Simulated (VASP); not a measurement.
Energy against volume of Cu3Au (L1_2). All values below come from revPBE GGA, VASP's PBE PAW potentials (set 64) (plane waves; VASP 6.6.1).

```tsv
V (Å³/atom)	E (eV/atom)
13.023	-3.21924
13.439	-3.23792
13.855	-3.24439
14.270	-3.24074
14.686	-3.22872
```

**Question.** Fit a third-order Birch-Murnaghan equation of state.

**Answer.** 
| Property | Result |
|---|---|
| volume per atom | 13.90 Å³/atom |
| bulk modulus | 127 GPa |
| pressure derivative of the bulk modulus | 5.30 |
| lattice constant a | 3.817 Å |

Measured: a 3.750 Å (computed value off by +1.8 %), as given by Niraj K. Nepal et al., Physical Review B (2019), arXiv:1905.09348. The calculation is for a static lattice, while the measured a holds thermal and zero-point effects, which are part of the difference.

The compound is Cu3Au in the L1_2 structure. It was relaxed first, which changed the volume by +5 %.
